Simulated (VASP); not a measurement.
Here is a VASP 6.6.1 calculation.

Contents of INCAR:

```
ALGO = Fast
EDIFF = 1E-7
ENCUT = 520
GGA = PE
ISIF = 2
ISMEAR = -1
LASPH = T
LCHARG = F
LREAL = F
LWAVE = F
NBANDS = 48
NELM = 100
PREC = Accurate
SIGMA = 0.1
```

File KPOINTS:

```
k-points
0
Gamma
  2 2 2
```

The input POSCAR:

```
Sb7Pd4
1.0
    6.5316310000      0.0000000000      0.0000000000
    0.0000000000      6.5316310000      0.0000000000
    0.0000000000      0.0000000000      6.5316310000
Pd Sb
4 7
Direct
    0.0215840423      0.0060174863     -0.0080009113
    0.4914244237      0.0057279721      0.5218097899
    0.4916507072      0.4758465382     -0.0082536812
   -0.0103383060      0.5077267837      0.4900508005
    0.3628026445      0.3704780628      0.3694908668
    0.1268886745      0.6282507386      0.8631331133
    0.8691302371      0.1345797091      0.6272675232
    0.6203441376      0.6322123831      0.6309424093
    0.8652012032      0.3667653607      0.1207017053
    0.1305943339      0.8771003751      0.3655947496
    0.4742100403      0.0230781561      0.9746646741
```

Potentials or basis: VASP PAW PBE potentials, release 64 (Pd, Sb).

Launch:

```bash
$ cat potpaw_PBE.64/Pd/POTCAR potpaw_PBE.64/Sb/POTCAR > POTCAR
$ mpirun -np 1 vasp_std > vasp.out
```

Predict the band gap on the k mesh.

none (metal or under the smearing width).

What does it give for the largest force?

0.256 eV/Å.

What does it give for the pressure?

-1.9 GPa.

Stress tensor (GPa, compression positive):
```
-1.93  0.61 -0.61
 0.61 -1.93  0.61
-0.61  0.61 -1.93
```

Caveat: the k mesh is coarse (spacing up to 0.48 Å⁻¹), so the values aren't converged. The run has no spin-orbit coupling, so splittings on Sb are missing.

Timing: the PBE single point behind this (11 atoms in its input) needed 2.5 min of wall time on one MPI rank of Intel Xeon Platinum 8488C (Sapphire Rapids). The host was shared with other jobs, which can slow a run.
